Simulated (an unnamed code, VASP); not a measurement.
## CeAs in two plane-wave programs

Wanted: the spread between two codes on one cell, functional and k mesh. The cell is taken from a series of VASP runs on this material, whose earlier steps may have relaxed, scaled or displaced it; both programs get it as it stands.

Program: the unnamed code. Level of theory: plane waves, with VASP 6.6.1 beside it; relaxation of cell and atoms at PBEsol. Results are calculated unless marked as measured.

## Step 1: The starting structure

It takes space group Fm-3m (No. 225, cubic). Conventional cell: a = 5.860 Å, b = 5.860 Å, c = 5.860 Å, α = 90.00°, β = 90.00°, γ = 90.00°. Nearest to Ce lie 6 As at 2.93 Å. Nearest to As lie 6 Ce at 2.93 Å. Farther neighbours are not listed.

Coordinates:

```
Ce As
1.0
     0.00000    2.93013    2.93013
     2.93013    0.00000    2.93013
     2.93013    2.93013    0.00000
Ce As
1 1
Direct
  0.00000 0.00000 0.00000
  0.50000 0.50000 0.50000
```

## Step 2: VASP: relaxation of cell and atoms, PBEsol

The relaxed volume is the usual yardstick between codes: its relative difference is about their pressure difference at one cell divided by the bulk modulus.

Lines of VASP's logs that name or quote its potential files are left out.

File INCAR:

```
SYSTEM = CeAs
PREC = Accurate
ENCUT = 500
EDIFF = 1E-07
NELM = 100
ISMEAR = 0
SIGMA = 0.05
LREAL = .FALSE.
ALGO = Normal
GGA = PS
NBANDS = 14
LASPH = .TRUE.
LORBIT = 11
LWAVE = .FALSE.
LCHARG = .FALSE.
KPAR = 4
IBRION = 2
NSW = 50
ISIF = 3
EDIFFG = -0.002
```

File POSCAR:

```
CeAs
1.0
    0.0000000000      2.9301313728      2.9301313728
    2.9301313728      0.0000000000      2.9301313728
    2.9301313728      2.9301313728      0.0000000000
Ce As
1 1
Direct
    0.0000000000      0.0000000000      0.0000000000
    0.5000000000      0.5000000000      0.5000000000
```

File KPOINTS:

```
Automatic mesh
0
Gamma
10 10 10
0 0 0
```

Potentials, in the order of the species: Ce and As (PBE family, release 64).

Started as:

```bash
$ mpirun -np 4 vasp_std
```

Numbers of over 12 decimals in the logs are rounded to 6 here.

Output:

```text
[banner, memory and clock lines left out]
running    4 mpi-ranks, on    1 nodes
 distrk:  each k-point on    1 cores,    4 groups
 distr:  one band on    1 cores,    1 groups

 POSCAR found type information on POSCAR CeAs
 POSCAR found :  2 types and       2 ions
|                                                                             |
|               ----> ADVICE to this user running VASP <----                  |
|                                                                             |
|     You enforced a specific xc type in the INCAR file but a different       |
|     [... a line on the potential file left out ...]
|     I HOPE YOU KNOW WHAT YOU ARE DOING!                                     |
|                                                                             |

 LDA part: xc-table for (Slater+PW92), standard interpolation
 POSCAR, INCAR and KPOINTS ok, starting setup
 FFT: planning ... GRIDC
 FFT: planning ... GRID_SOFT
 FFT: planning ... GRID
 WAVECAR not read
 entering main loop
       N       E                     dE             d eps       ncg     rms          rms(c)
DAV:   1     0.127360594498E+03    0.12736E+03   -0.65730E+03  1316   0.126E+03
DAV:   2    -0.225089182255E+01   -0.12961E+03   -0.12184E+03  1740   0.204E+02
DAV:   3    -0.144195026526E+02   -0.12169E+02   -0.12005E+02  1564   0.903E+01
DAV:   4    -0.150604819336E+02   -0.64098E+00   -0.57456E+00  2232   0.173E+01
DAV:   5    -0.150873798939E+02   -0.26898E-01   -0.26588E-01  1826   0.363E+00    0.909E+00
DAV:   6    -0.154046068540E+02   -0.31723E+00   -0.20026E+01  2008   0.246E+01    0.980E+00
DAV:   7    -0.145399249450E+02    0.86468E+00   -0.15784E+01  2154   0.311E+01    0.404E+00
DAV:   8    -0.144166710129E+02    0.12325E+00   -0.69252E-01  2024   0.534E+00    0.978E-01
DAV:   9    -0.144102022672E+02    0.64687E-02   -0.14439E-01  2390   0.228E+00    0.352E-01
DAV:  10    -0.144105372298E+02   -0.33496E-03   -0.47118E-03  1864   0.475E-01    0.180E-01
DAV:  11    -0.144106642009E+02   -0.12697E-03   -0.88800E-04  2422   0.175E-01    0.880E-02
DAV:  12    -0.144105806133E+02    0.83588E-04   -0.38643E-04  2112   0.140E-01    0.294E-02
DAV:  13    -0.144105742857E+02    0.63276E-05   -0.29451E-05  2454   0.343E-02    0.111E-02
DAV:  14    -0.144105732839E+02    0.10018E-05   -0.46438E-06  2192   0.129E-02    0.238E-03
DAV:  15    -0.144105730701E+02    0.21387E-06   -0.62221E-07  2074   0.499E-03    0.116E-03
DAV:  16    -0.144105729965E+02    0.73505E-07   -0.41543E-08  1156   0.195E-03
   1 F= -.14410573E+02 E0= -.14406579E+02  d E =-.144106E+02
 curvature:   0.00 expect dE= 0.000E+00 dE for cont linesearch  0.000E+00
 trial: gam= 0.00000 g(F)=  0.781E-61 g(S)=  0.108E-06 ort = 0.000E+00 (trialstep = 0.100E+01)
 search vector abs. value=  0.108E-06
 reached required accuracy - stopping structural energy minimisation
```

Parts of OUTCAR (step 2):

```text
ion  position               nearest neighbor table
   1  0.000  0.000  0.000-   2 2.93   2 2.93   2 2.93   2 2.93   2 2.93   2 2.93
   2  0.500  0.500  0.500-   1 2.93   1 2.93   1 2.93   1 2.93   1 2.93   1 2.93

  LATTYP: Found a face centered cubic cell.
 ALAT       =     5.8602627456

 Subroutine GETGRP returns: Found 48 space group operations
 (whereof 48 operations were pure point group operations)

The static configuration has the point symmetry O_h .

 Found     47 irreducible k-points:

   k-points           NKPTS =     47   k-points in BZ     NKDIM =     47   number of bands    NBANDS=     14

   dimension x,y,z NGX =    30 NGY =   30 NGZ =   30
   dimension x,y,z NGXF=    60 NGYF=   60 NGZF=   60

   ENCUT  =  500.0 eV  36.75 Ry    6.06 a.u.   7.56  7.56  7.56*2*pi/ulx,y,z

   NELECT =      17.0000    total number of electrons

 k-points in reciprocal lattice and weights: Automatic mesh
   0.00000000  0.00000000  0.00000000       0.001
   0.10000000  0.00000000  0.00000000       0.008
   0.20000000  0.00000000  0.00000000       0.008
   0.30000000  0.00000000  0.00000000       0.008
   0.40000000  0.00000000  0.00000000       0.008
   0.50000000  0.00000000  0.00000000       0.004
   0.10000000  0.10000000  0.00000000       0.006
   0.20000000  0.10000000  0.00000000       0.024
   0.30000000  0.10000000  0.00000000       0.024
[...]
-0.30000000  0.40000000  0.20000000       0.024
  -0.30000000  0.50000000  0.20000000       0.012

 average (electrostatic) potential at core
       1 -77.4301       2 -46.9375

 E-fermi :   6.6163

 k-point     1 :       0.0000    0.0000    0.0000
  band No.  band energies     occupation
    ...
      4     -10.4872      2.00000
      5      -4.2280      2.00000
      6       5.6243      2.00000
      7       5.6243      2.00000
      8       5.6243      2.00000
      9       6.7147      0.00538
     10       7.0674      0.00000
     11       7.0674      0.00000
     12       7.0674      0.00000
     13       7.5745      0.00000
    ...

 k-point     2 :       0.1000    0.0000    0.0000
  band No.  band energies     occupation
    ...
      4     -10.4913      2.00000
      5      -4.0700      2.00000
      6       5.2766      2.00000
      7       5.4422      2.00000
      8       5.4422      2.00000
      9       6.6731      0.10812
     10       6.9989      0.00000
     11       6.9989      0.00000
     12       7.0683      0.00000
     13       7.3253      0.00000
    ...

 k-point     3 :       0.2000    0.0000    0.0000
  band No.  band energies     occupation
    ...
      5      -3.6559      2.00000
      6       4.3961      2.00000
      7       4.9886      2.00000
      8       4.9886      2.00000
      9       6.6189      0.93990
     10       6.9081      0.00000
     11       6.9081      0.00000
     12       7.0708      0.00000
     13       7.1251      0.00000
     14       7.1984      0.00000

  Total        0.0012196      0.0012196      0.0012196      0.0000000      0.0000000      0.0000000
  in kB        0.0388364      0.0388364      0.0388364      0.0000000      0.0000000      0.0000000
  external PRESSURE =       0.0388364 kB  Pullay stress =       0.0000000 kB

  energy-cutoff  :      500.00
  volume of cell :       50.31
      direct lattice vectors                 reciprocal lattice vectors
     0.000000000  2.930131373  2.930131373    -0.170640813  0.170640813  0.170640813
     2.930131373  0.000000000  2.930131373     0.170640813 -0.170640813  0.170640813
     2.930131373  2.930131373  0.000000000     0.170640813  0.170640813 -0.170640813

 POSITION                                       TOTAL-FORCE (eV/Angst)
 -----------------------------------------------------------------------------------
      0.00000      0.00000      0.00000         0.000000      0.000000      0.000000
      2.93013      2.93013      2.93013         0.000000      0.000000     -0.000000
 -----------------------------------------------------------------------------------
    total drift:                               -0.000000      0.000000      0.000000

  FREE ENERGIE OF THE ION-ELECTRON SYSTEM (eV)
  ---------------------------------------------------
  free  energy   TOTEN  =       -14.4105729965 eV

  energy  without entropy=      -14.4025857737  energy(sigma->0) =      -14.40657939

 reached required accuracy - stopping structural energy minimisation

 total charge
# of ion       s       p       d       f       tot
--------------------------------------------------
    1        2.017   5.708   0.920   0.949   9.594
    2        1.226   1.626   0.024   0.000   2.875
--------------------------------------------------
tot          3.243   7.334   0.944   0.949  12.469

[... 3 further parts left out ...]
```

CONTCAR:

```
CeAs
   1.00000000000000
     0.0000000000000000    2.9301313728000000    2.9301313728000000
     2.9301313728000000    0.0000000000000000    2.9301313728000000
     2.9301313728000000    2.9301313728000000    0.0000000000000000
  Ce              As
     1     1
Direct
     0.0000000000000000    0.0000000000000000    0.0000000000000000
     0.5000000000000000    0.5000000000000000    0.5000000000000000
```

This run has no spin polarisation, so a moment on Ce, if there is one, isn't seen. Its electron count is odd, so without a moment it is a metal by construction. Without U or exact exchange, f electrons of an open shell come out too delocalised.

## Step 3: unnamed code: relaxation of cell and atoms, PBEsol

The unnamed code runs on its default PAW (the set named soft_2) files.

The same cell, functional, mesh and smearing now go to the unnamed code, which takes its cutoff from its data sets.

File input.yaml:

```yaml
crystal:
  lattice:
    - [0.0, 2.9301313728, 2.9301313728]
    - [2.9301313728, 0.0, 2.9301313728]
    - [2.9301313728, 2.9301313728, 0.0]
  atoms:
    - { symbol: Ce, position: [0.0, 0.0, 0.0] }
    - { symbol: As, position: [0.5, 0.5, 0.5] }
hamiltonian:
  xc: pbesol
  pseudopotentials: { kind: paw }
kpoints:
  mp_grid: { grid: [10, 10, 10] }
scf:
  occupations: { method: gaussian, width: 0.05 }
relax:
  f_tol: 0.01
  max_steps: 60
  cell: { stress_tol: 0.05 }
output:
  forces: true
  stress: true
```

Started as:

```bash
$ dft run input.yaml --threads 4 --pin off --max-ram 9216MiB --backend cpu --events-out ev --progress --plain --runs-dir out
```

Output:

```text
band count auto-derived: 24 (N_el = 27.0; filled up to band 14; 18 by the electrons, moments and atoms)
Engine: dft, aarch64-unknown-linux-gnu
Pseudopotentials: kind: paw
Pseudopotential: Ce, paw, valence charge 12, recommended cutoff 420 eV (normal), Ce.paw
Pseudopotential: As, paw, valence charge 15, recommended cutoff 420 eV (normal), As.paw
Functional definition: PBEsol
  exchange = pbesol_x
  correlation = pbesol_c
Crystal: 2 atoms, lattice volume = 50.314 Å³
Basis set: ecut = 420 eV, 941 PW (Γ), exchange–correlation on 60×60×60 points (8 copies of the dense FFT grid, shifted against one another)
Bands: 24, of which v1, the nominal top of the filled ones, is band 14 counted from 1 (13 counted from 0)
Symmetry: 48 space group operations
Space group: Fm-3m (ITA 225), of the structure as read, at distance tolerance 3.7e-5 Å
k-points: 47 of 1000
Non-local potential: Ce, projectors of the file, l = 0: 3, l = 1: 2, l = 2: 2, l = 3: 3
Non-local potential: As, projectors of the file, l = 0: 2, l = 1: 2, l = 2: 3, l = 3: 1
PAW form: soft (Blöchl's): semilocal exchange-correlation on the pseudo side does not see the compensation charge
PAW frozen core: Ce, regenerated for the run's functional, and the local potential with it (the file was generated under x = pbe(κ = 0.804, μ = 0.219515), c = pbe(β = 0.066725))
PAW frozen core: As, regenerated for the run's functional, and the local potential with it (the file was generated under x = pbe(κ = 0.804, μ = 0.219515), c = pbe(β = 0.066725))
PAW one-centre angular grid: Ce, 590 points (default); XC on 64 Gauss nodes
PAW one-centre angular grid: As, 590 points (default); XC on 64 Gauss nodes
Initial density: superposition of atomic densities (neutral atoms: chi_scale 0, normalization atom), corrected by the library's trained network
Initial wavefunctions: pseudopotential atomic-orbital guess
Functional: x = pbesol(κ = 0.804, μ = 0.123457), c = pbesol(β = 0.046)
SCF iter   1: F=—  HF=-11300.575457 eV  |F-HF|=—  |Δ(HF+E_count)|=         —  Δρ=5.34e-3  dr2=1.38e-2  ethr=1.77e-3  ⟨swp⟩=5.9  Hψ=5318  notcnv=0
preconditioner: auto → Kerker (q_TF=auto, 2.459 Å⁻¹)  [metal: Δε(μ)=0.002 eV  Ē_g=10.820 eV  σ=0.050 eV  W_gap=0.03  n_scr=14 (ndim 8)  ℏωp=20.3 eV  f_vac=0.003  D(μ)=5.95/eV (n_scr^D=64)]
SCF iter   2: F=—  HF=-11300.573377 eV  |F-HF|=—  |Δ(HF+E_count)|=   2.08e-3  Δρ=3.00e-3  dr2=4.46e-3  ethr=5.11e-5  ⟨swp⟩=2.2  Hψ=1934  notcnv=0  defer=49
SCF iter   3: F=—  HF=-11300.572802 eV  |F-HF|=—  |Δ(HF+E_count)|=   5.76e-4  Δρ=4.85e-4  dr2=1.79e-4  ethr=1.65e-5  ⟨swp⟩=3.0  Hψ=1877  notcnv=0  defer=49
SCF iter   4: F=—  HF=-11300.572708 eV  |F-HF|=—  |Δ(HF+E_count)|=   9.37e-5  Δρ=2.78e-4  dr2=4.37e-5  ethr=6.62e-7  ⟨swp⟩=2.0  Hψ=1590  notcnv=0  defer=49
SCF iter   5: F=—  HF=-11300.572704 eV  |F-HF|=—  |Δ(HF+E_count)|=   3.86e-6  Δρ=5.46e-5  dr2=1.10e-6  ethr=1.62e-7  ⟨swp⟩=2.3  Hψ=1314  notcnv=0  defer=49
SCF iter   6: F=—  HF=-11300.572704 eV  |F-HF|=—  |Δ(HF+E_count)|=   7.27e-8  Δρ=2.58e-5  dr2=2.66e-7  ethr=4.08e-9  ⟨swp⟩=2.0  Hψ=1626  notcnv=0  defer=49
SCF iter   7: F=-11300.572704 eV  HF=-11300.572704 eV  |F-HF|=8.37e-11  |Δ(HF+E_count)|=   3.42e-8  Δρ=3.95e-6  dr2=8.62e-9  ethr=3.70e-10  ⟨swp⟩=4.7  Hψ=3286  notcnv=0
SCF 1 converged in 7 iterations: F = -11300.572704 eV  dr2 = 8.62e-9
  greatest PAW one-centre occupation: 0.999 electrons in one spin orbital (limit 2), on the As atom at site 1 (counted from 0), in its partial waves of l = 2
relax step   1: F+E_penalty+E_count = -11300.57270393 eV  Δ(F+E_penalty+E_count) = +0.000e0 eV  max|allowed force component| = 4.339e-30 eV/Å  Δτ_max = 0.0000 Å  P = +0.051 GPa  Ω = 50.314 Å³  (7 SCF iters, dr2 threshold 1.00e-7 eV, accepted)
[...]
relax step   2: F+E_penalty+E_count = -11300.57269467 eV  Δ(F+E_penalty+E_count) = +9.267e-6 eV  max|allowed force component| = 4.470e-30 eV/Å  Δτ_max = 0.0000 Å  P = -0.063 GPa  Ω = 50.384 Å³  energy of the carried Pulay correction = -6.619e-6 eV  (6 SCF iters, dr2 threshold 6.45e-9 eV, rejected (line search))
[...]
relax step   3: F+E_penalty+E_count = -11300.57270588 eV  Δ(F+E_penalty+E_count) = -1.946e-6 eV  max|allowed force component| = 3.944e-30 eV/Å  Δτ_max = 0.0000 Å  P = -0.000 GPa  Ω = 50.345 Å³  energy of the carried Pulay correction = -2.955e-6 eV  (7 SCF iters, accepted)
[...]
relax step   4: F+E_penalty+E_count = -11300.57270679 eV  Δ(F+E_penalty+E_count) = -9.142e-7 eV  max|allowed force component| = 1.578e-30 eV/Å  Δτ_max = 0.0000 Å  P = +0.000 GPa  Ω = 50.345 Å³  stress off target by 2.94e-5 GPa  SCF on the basis re-selected at this cell (its energy is not comparable with the rows above)  (6 SCF iters)
basis re-selected at this cell: Δ(F+E_penalty+E_count) = -9.142e-7 eV, ΔP = +0.000 GPa vs the last step (what re-selecting the basis moved, of the pressure what is left beyond the Pulay correction that the steps carried, after the strain that the cell walked since its last selection, with what the two solves' SCF thresholds leave and, on support functions, any second-order correction that the steps lacked; it is no m [...]
SCF converged after 6 iterations
Free energy (F): -11300.572707 eV
Harris-Foulkes:  -11300.572707 eV  (|F-HF|=0.00e0)
Internal energy: -11300.564651 eV  (E = F + TS)
E sigma→0 (E₀):  -11300.568679 eV
Entropy (-TS):   -0.008056 eV (-4.028 meV/atom)
Fermi energy:    12.525176 eV
--- Per-component energies (eV) ---
  E_band       = -215.652930
  E_kinetic    = 480.286720
  E_local      = -2129.662717  (includes V_loc(G=0)·N_el)
  E_nonlocal   = -715.041032
  E_hartree    = 1106.019094
  E_xc         = -303.650133
  E_vxc        = -330.529705  (∫ρ·V_xc dr)
  E_paw        = -7179.720448  (= ΣΔE_a)
  E_vpaw       = 267.255608  (= ΣTr[D̂ρ^β])
  E_aug_tail   = 0.000007  (compensation charges beyond the density's cutoff)
  E_ewald      = -2559.988866
  E_core_change = 1.192724  (= ΣΔE_core)
  E_smearing   = -0.008056  (= −TS)
  E_closure    = -0.000000  (closes the sum)
  Σ components = -11300.572707   (vs F -11300.572707, Δ=0.00e0)
--- Forces (eV/Å), atoms counted from 1 ---
  atom   1  Ce    -0.00000000     0.00000000    -0.00000000
  atom   2  As     0.00000000    -0.00000000    -0.00000000
  max |Σ_I F_I| component: 1.58e-30 eV/Å
--- Stress (GPa, compression-positive) ---
        0.000029      -0.000000      -0.000000
       -0.000000       0.000029      -0.000000
       -0.000000       0.000000       0.000029
  P = ⅓ Tr σ = 0.0000 GPa (0.000 kbar)
--- Relaxed structure (3 steps of the walk, 2 accepted, 1 SCFs on fresh bases) ---
  F+E_penalty+E_count = -11300.57270679 eV   max|allowed force component| = 1.578e-30 eV/Å   (the final SCF, on the basis selected at the relaxed cell)
  cell:  # Å, volume = 50.3452 Å³
    - [0, 2.930731, 2.930731]
    - [2.930731, 0, 2.930731]
    - [2.930731, 2.930731, 0]
  atoms:
    - { symbol: Ce, position: [0, 0, 0] }
    - { symbol: As, position: [0.5, 0.5, 0.5] }
```

Wall time 2.8 s (4 threads of Arm Neoverse V2, shared host); peak memory 0.41 GiB; 9.9 s of CPU time.

## Step 4: Side by side

Known differences besides the potentials themselves: both relaxations stop at a tolerance, which leaves soft axes loose, and VASP keeps its plane-wave basis; the data sets hold 27 valence electrons in the unnamed code (default PAW (the set named soft_2) files) and 17 in VASP; the cutoff is 420 eV in the unnamed code and 500 eV in VASP; the unnamed code makes its cores anew for this functional, VASP keeps those of its PBE data sets; the unnamed code adds a Pulay correction to the stress that steers its cell, VASP none. Total energies have different zeros and are not compared.

The two programs side by side:

```csv
quantity,unnamed code,VASP,difference
volume (Å³),50.35,50.31,+0.06 %
"edge a after relaxation, in the typed setting (Å)",4.145,4.144,+0.02 %
```

The walks stopped with 0.00 GPa left in the unnamed code and 0.00 GPa in VASP; each walk ends within a tolerance, so the volume difference is uncertain by about these residues over the bulk modulus, most in soft cells.

## Step 5: Summary of results

```json
{
 "difference in volume (relaxation of cell and atoms, PBEsol)": "0.061 %"
}
```

What this shows: The difference in volume is 0.061 % (relaxation of cell and atoms, PBEsol), within the 1.2 % picked in this series as the mark of a large difference, as far as the stopping tolerances let one tell. Such differences can come from data sets, numerical settings and the points named under the comparisons, not from the functional's error against experiment.

[Lines on the potential files, build, host, timing and source positions are cut from VASP's logs without a mark.]

[Logs are printed without paths, hosts, clocks, repeated set-up lines and the standing remarks that a program may print on its own settings, such as how far it seeks lower states.]

[Hosts, paths, dates, database ids (printed as entryN), source tags and the programs' standing remarks are cut or masked in the printed files.]
